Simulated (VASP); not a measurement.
# ZrGeS (P4/nmm) in VASP: a series of runs

The runs below take ZrGeS through single point, with PBEsol.

Program: VASP 6.6.1. These are calculated values, not measurements. Logs are shortened: lines on timing, memory, paths and dates and some standing lists are left out, and cuts for length are marked.

## 1. The structure

Symmetry: P4/nmm, No. 129, tetragonal system. Conventional cell: a = 3.650 Å, b = 3.650 Å, c = 8.072 Å, α = 90.00°, β = 90.00°, γ = 90.00°. Zr (site symmetry 4mm) has 5 S at 2.71 to 2.79 Å and 4 Ge at 2.88 Å as nearest neighbours. Ge (site symmetry -4m2) is surrounded by 4 Ge at 2.58 Å and 4 Zr at 2.88 Å. S (site symmetry 4mm) has 5 Zr at 2.71 to 2.79 Å as nearest neighbours.

## 2. Single point, PBEsol

INCAR

```
SYSTEM = ZrGeS
PREC     = Accurate       ! precision mode
ENCUT    = 520            ! plane-wave cutoff, eV
EDIFF    = 1E-6           ! SCF threshold, eV
ISMEAR   = -1             ! smearing method
SIGMA    = 0.1            ! smearing width, eV
LREAL    = .FALSE.        ! projectors in reciprocal space
LASPH    = .TRUE.         ! aspherical terms in the spheres
NELM     = 60             ! most SCF steps
ALGO     = Normal         ! electronic algorithm
ISIF     = 2              ! what is computed and relaxed
LWAVE    = .FALSE.        ! write WAVECAR
LCHARG   = .FALSE.        ! write CHGCAR
GGA      = PS             ! functional
NBANDS   = 41             ! bands
```

KPOINTS

```
Automatic mesh
0
G
  6 6 3
  0 0 0
```

POSCAR

```
ZrGeS
1.0
    3.6500139449      0.0000000000      0.0000000000
    0.0000000000      3.6500139449      0.0000000000
    0.0000000000      0.0000000000      8.0721075080
Zr Ge S
2 2 2
Direct
    0.0000000000      0.5000000000      0.2760000000
    0.5000000000      0.0000000000      0.7240000000
    0.0000000000      0.0000000000      0.0000000000
    0.5000000000      0.5000000000      0.0000000000
    0.0000000000      0.5000000000      0.6220000000
    0.5000000000      0.0000000000      0.3780000000
```

Potentials or basis: VASP PAW PBE potentials, release 64 (Zr_sv, Ge_d, S).

Run with:

```bash
$ cat potpaw_PBE.64/Zr_sv/POTCAR potpaw_PBE.64/Ge_d/POTCAR potpaw_PBE.64/S/POTCAR > POTCAR
$ mpirun -np 1 vasp_std > vasp.out
```

OUTCAR:

```text
SYSTEM = ZrGeS
   PREC = Accurate
   ENCUT = 520
   EDIFF = 1E-6
   ISMEAR = -1
   LREAL = .FALSE.
   LASPH = .TRUE.
   NELM = 60
   ISIF = 2
   GGA = PS

 ion  position               nearest neighbor table
   1  0.000  0.500  0.276-   6 2.71   6 2.71   6 2.71   6 2.71   5 2.79   3 2.88   4 2.88   4 2.88
                             3 2.88
   2  0.500  0.000  0.724-   5 2.71   5 2.71   5 2.71   5 2.71   6 2.79   3 2.88   3 2.88   4 2.88
                             4 2.88
   3  0.000  0.000  0.000-   4 2.58   4 2.58   4 2.58   4 2.58   2 2.88   2 2.88   1 2.88   1 2.88

   4  0.500  0.500  0.000-   3 2.58   3 2.58   3 2.58   3 2.58   2 2.88   1 2.88   1 2.88   2 2.88

   5  0.000  0.500  0.622-   2 2.71   2 2.71   2 2.71   2 2.71   1 2.79
   6  0.500  0.000  0.378-   1 2.71   1 2.71   1 2.71   1 2.71   2 2.79

  LATTYP: Found a simple tetragonal cell.
 ALAT       =     3.6500139449
 C/A-ratio  =     2.2115278544

  Lattice vectors:

 A1 = (   3.6500139449,   0.0000000000,   0.0000000000)
 A2 = (   0.0000000000,   3.6500139449,   0.0000000000)
 A3 = (   0.0000000000,   0.0000000000,   8.0721075080)

Analysis of symmetry for initial positions (statically):
=====================================================================
 Subroutine PRICEL returns:
 Original cell was already a primitive cell.

 Routine SETGRP: Setting up the symmetry group for a
 simple tetragonal supercell.

 Subroutine GETGRP returns: Found 16 space group operations
 (whereof  8 operations were pure point group operations)
 out of a pool of 16 trial point group operations.

The static configuration has the point symmetry D_2d.
 The point group associated with its full space group is D_4h.

Analysis of symmetry for dynamics (positions and initial velocities):
=====================================================================
 Subroutine PRICEL returns:
 Original cell was already a primitive cell.

 Routine SETGRP: Setting up the symmetry group for a
 simple tetragonal supercell.

 Subroutine GETGRP returns: Found 16 space group operations
 (whereof  8 operations were pure point group operations)
 out of a pool of 16 trial point group operations.

The dynamic configuration has the point symmetry D_2d.
 The point group associated with its full space group is D_4h.

 Subroutine INISYM returns: Found 16 space group operations
 (whereof  8 operations are pure point group operations),
 and found     1 'primitive' translations

----------------------------------------------------------------------------------------

                                     Primitive cell

  volume of cell :     107.5415

  direct lattice vectors                    reciprocal lattice vectors
     3.650013945  0.000000000  0.000000000     0.273971556  0.000000000  0.000000000
     0.000000000  3.650013945  0.000000000     0.000000000  0.273971556  0.000000000
     0.000000000  0.000000000  8.072107508     0.000000000  0.000000000  0.123883385

  length of vectors
     3.650013945  3.650013945  8.072107508     0.273971556  0.273971556  0.123883385

  position of ions in fractional coordinates (direct lattice)
     0.000000000  0.500000000  0.276000000
     0.500000000  0.000000000  0.724000000
     0.000000000  0.000000000  0.000000000
     0.500000000  0.500000000  0.000000000
     0.000000000  0.500000000  0.622000000
     0.500000000  0.000000000  0.378000000

  ion indices of the primitive-cell ions
   primitive index   ion index
                 1           1
                 2           2
                 3           3
                 4           4
                 5           5
                 6           6

----------------------------------------------------------------------------------------

 KPOINTS: Automatic mesh

Automatic generation of k-mesh.
 Grid dimensions read from file:
 generate k-points for:    6    6    3

 Generating k-lattice:

  Cartesian coordinates                     Fractional coordinates (reciprocal lattice)
     0.045661926  0.000000000  0.000000000     0.166666667  0.000000000  0.000000000
     0.000000000  0.045661926  0.000000000     0.000000000  0.166666667  0.000000000
     0.000000000  0.000000000  0.041294462     0.000000000  0.000000000  0.333333333

  Length of vectors
     0.045661926  0.045661926  0.041294462

  Shift w.r.t. Gamma in fractional coordinates (k-lattice)
     0.000000000  0.000000000  0.000000000

 Subroutine IBZKPT returns following result:
 ===========================================

 Found     20 irreducible k-points:

 Following reciprocal coordinates:
            Coordinates               Weight
  0.000000  0.000000  0.000000      1.000000
  0.166667  0.000000  0.000000      4.000000
  0.333333  0.000000  0.000000      4.000000
  0.500000  0.000000  0.000000      2.000000
  0.166667  0.166667  0.000000      4.000000
  0.333333  0.166667  0.000000      8.000000
[... 12 lines left out ...]
  0.500000  0.333333  0.333333      8.000000
  0.500000  0.500000  0.333333      2.000000
   k-points           NKPTS =     20   k-points in BZ     NKDIM =     20   number of bands    NBANDS=     41
   number of dos      NEDOS =    301   number of ions     NIONS =      6
   total plane-waves  NPLWV =  47040
   dimension x,y,z NGX =    28 NGY =   28 NGZ =   60
   dimension x,y,z NGXF=    56 NGYF=   56 NGZF=  120
   ions per type =               2   2   2
   NGX,Y,Z   is equivalent  to a cutoff of  12.75, 12.75, 12.36 a.u.
   NGXF,Y,Z  is equivalent  to a cutoff of  25.51, 25.51, 24.71 a.u.
 SYSTEM =  ZrGeS
   PREC   = accura    normal or accurate (medium, high low for compatibility)
   ISTART =      0    job   : 0-new  1-cont  2-samecut
   ICHARG =      2    charge: 1-file 2-atom 10-const
   ISPIN  =      1    spin polarized calculation?
   LNONCOLLINEAR =      F non collinear calculations
   LSORBIT =      F    spin-orbit coupling
   LASPH  =      T    aspherical Exc in radial PAW
   ENCUT  =  520.0 eV  38.22 Ry    6.18 a.u.   6.79  6.79 15.01*2*pi/ulx,y,z
   NELM   =     60;   NELMIN=  2; NELMDL= -5     # of ELM steps
   EDIFF  = 0.1E-05   stopping-criterion for ELM
   LREAL  =      F    real-space projection
   EDIFFG = 0.1E-04   stopping-criterion for IOM
   NSW    =      0    number of steps for IOM
   IBRION =     -1    ionic relax: 0-MD 1-quasi-New 2-CG
   NFREE  =      0    steps in history (QN), initial steepest desc. (CG)
   ISIF   =      2    stress and relaxation
   ISYM   =      2    0-nonsym 1-usesym 2-fastsym
   POTIM  = 0.5000    time-step for ionic-motion
   TEBEG  =    0.0;   TEEND  =   0.0 temperature during run
   PSTRESS=    0.0 pullay stress
   NELECT =      64.0000    total number of electrons
   NUPDOWN=      -1.0000    fix difference up-down
   EMIN   =  10.00;   EMAX   =-10.00  energy-range for DOS
   EFERMI =   0.00;   METHOD = LEGACY
   ISMEAR =    -1;   SIGMA  =   0.10  broadening in eV -4-tet -1-fermi 0-gaus
   EFERMI_NEDOS =   21; number of points for ismear=-14 and -15
   IALGO  =     38    algorithm
   IMIX   =      4    mixing-type and parameters
     AMIX     =   0.40;   BMIX     =  1.00
     AMIX_MAG =   1.60;   BMIX_MAG =  1.00
  volume/ion in A,a.u.               =      17.92       120.95
  Fermi-wavevector in a.u.,A,eV,Ry     =   1.377028  2.602206 25.799457  1.896207
  Thomas-Fermi vector in A             =   2.502219
   LORBIT       =      0    0 simple, 1 ext, 2 COOP (PROOUT), +10 PAW based schemes
   GGA     = PS    functional components
   LHFCALC =     F    Hartree Fock is set to
   AEXX    =    0.0000 exact exchange contribution
   IVDW    =     0    specifies the selected vdW correction
   LEPSILON=     F    determine dielectric tensor
   LRPA    =     F    only Hartree local field effects (RPA)
 non-spin polarized calculation
  energy-cutoff  :      520.00
  volume of cell :      107.54
 maximum number of plane-waves:      2920
 NGX is ok and might be reduce to    28
   NGX = 13   NGY = 13   NGZ = 31

 number of electron      64.0000031 magnetization

 Free energy of the ion-electron system (eV)
  ---------------------------------------------------
  ext. energy  EPLUGINS =         0.00000000
  ---------------------------------------------------
  free energy    TOTEN  =       -44.39173852 eV

  energy without entropy =      -44.36354740  energy(sigma->0) =      -44.37764296

 E-fermi :   9.0237     XC(G=0): -11.5560

 val. band max:        9.0003517865   @ k =   0.0000   0.0000   0.3333
 cond. band min:       9.2549768150   @ k =   0.1667   0.1667   0.3333
 fundamental gap:      0.2546250286
 Fermi energy:         9.0237487776

 k-point     1 :       0.0000    0.0000    0.0000
  band No.  band energies     occupation
      1     -40.6271      2.00000
      2     -40.6254      2.00000
      3     -18.7386      2.00000
      4     -18.6875      2.00000
      5     -18.6347      2.00000
      6     -18.6347      2.00000
[... 33 lines left out ...]
     40      12.5483      0.00000
     41      12.5489      0.00000

 k-point     2 :       0.1667    0.0000    0.0000
  band No.  band energies     occupation
      1     -40.6244      2.00000
      2     -40.6230      2.00000
      3     -18.7317      2.00000
      4     -18.6864      2.00000
      5     -18.6814      2.00000
      6     -18.6775      2.00000
[... 33 lines left out ...]
     40      12.2189      0.00000
     41      12.7386      0.00000

 k-point     3 :       0.3333    0.0000    0.0000
  band No.  band energies     occupation
      1     -40.6191      2.00000
      2     -40.6183      2.00000
      3     -18.7775      2.00000
      4     -18.7760      2.00000
      5     -18.7064      2.00000
      6     -18.6837      2.00000
[... 699 lines left out ...]
      2     -40.6089      2.00000
      3     -18.7918      2.00000
      4     -18.7918      2.00000
      5     -18.7393      2.00000
      6     -18.7393      2.00000
[... 33 lines left out ...]
     40      12.9099      0.00000
     41      13.7833      0.00000

 k-point    20 :       0.5000    0.5000    0.3333
  band No.  band energies     occupation
      1     -40.6065      2.00000
      2     -40.6065      2.00000
      3     -18.7850      2.00000
      4     -18.7850      2.00000
      5     -18.7769      2.00000
      6     -18.7769      2.00000
[... 33 lines left out ...]
     40      12.3222      0.00000
     41      13.4009      0.00000

------------------------ aborting loop because EDIFF is reached ----------------------------------------

  FORCE on cell =-STRESS in cart. coord.  units (eV):
  Direction    XX          YY          ZZ          XY          YZ          ZX
  --------------------------------------------------------------------------------------
  -------------------------------------------------------------------------------------
  Total       -2.9233461     -2.9233461     -2.7770414      0.0000000      0.0000000      0.0000000
  in kB      -43.5526756    -43.5526756    -41.3729949      0.0000000      0.0000000      0.0000000
  external PRESSURE =     -42.8261153 kB  Pullay stress =       0.0000000 kB

 VOLUME and BASIS-vectors are now :
 -----------------------------------------------------------------------------
  energy-cutoff  :      520.00
  volume of cell :      107.54
      direct lattice vectors                 reciprocal lattice vectors
     3.650013945  0.000000000  0.000000000     0.273971556  0.000000000  0.000000000
     0.000000000  3.650013945  0.000000000     0.000000000  0.273971556  0.000000000
     0.000000000  0.000000000  8.072107508     0.000000000  0.000000000  0.123883385

 POSITION                                       TOTAL-FORCE (eV/Angst)
 -----------------------------------------------------------------------------------
      0.00000      1.82501      2.22790        -0.000000      0.000000      0.001693
      1.82501      0.00000      5.84421        -0.000000     -0.000000     -0.001693
      0.00000      0.00000      0.00000        -0.000000      0.000000      0.000000
      1.82501      1.82501      0.00000         0.000000     -0.000000      0.000000
      0.00000      1.82501      5.02085        -0.000000     -0.000000     -0.054910
      1.82501      0.00000      3.05126        -0.000000      0.000000      0.054910
 -----------------------------------------------------------------------------------
    total drift:                                0.000000      0.000000      0.000000

  FREE ENERGIE OF THE ION-ELECTRON SYSTEM (eV)
  ---------------------------------------------------
  free  energy   TOTEN  =       -44.3917385163 eV

  energy  without entropy=      -44.3635473960  energy(sigma->0) =      -44.37764296
```

Run time: 36 s. Hardware: 1 thread of Intel Xeon 6975P-C (Granite Rapids), shared host; peak memory 0.24 GiB.

Results:

```yaml
Free_energy: -44.3917 eV
Pressure: -4.3 GPa
Largest_force: 0.055 eV/Å
Band_gap_on_the_k_mesh: none (metal or under the smearing width)
```

Forces on the atoms (eV/Å):
```
Zr   0.000  0.000  0.002
Zr   0.000  0.000 -0.002
Ge   0.000  0.000  0.000
Ge   0.000  0.000  0.000
S    0.000  0.000 -0.055
S    0.000  0.000  0.055
```

Caveat: the PAW data sets were made with another functional, which shifts forces and pressure a little.

(Continued in part 2 of 2.)
